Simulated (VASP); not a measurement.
FeB2: equation of state with PBE

The system is FeB2.

```xyz
3
Lattice="3.0450 0.0000 0.0000 -1.5225 2.6370 0.0000 0.0000 0.0000 3.0350" Properties=species:S:1:pos:R:3 pbc="T T T"
Fe    0.0000    0.0000    0.0000
B     1.5225    0.8790    1.5175
B     0.0000    1.7580    1.5175
```

- Program: VASP 6.6.1
- Task: equation of state
- Functional: PBE
- Potentials or basis: VASP PAW PBE potentials, release 64 (Fe, B)
- Cutoff: 520 eV
- k mesh: 10 × 10 × 9
- Occupations: fermi-dirac, width 0.05 eV
- Spin: collinear spin, ferromagnetic start
- Starting moments: [3.0, 0.0, 0.0] μB

```json
{
  "Equilibrium volume": "outside the volumes run"
}
```

Energy against volume, from the lowest point:
| volume (Å³/atom) | energy (meV/atom) |
| --- | --- |
| 7.636 | 0.00 |
| 7.799 | 6.09 |
| 7.961 | 13.62 |
| 8.123 | 23.59 |
| 8.286 | 36.07 |
| 8.448 | 51.57 |
| 8.611 | 70.09 |

All runs of the series together: 6.2 min on 1 thread of Intel(R) Xeon(R) Platinum 8488C (Sapphire Rapids) (shared host).
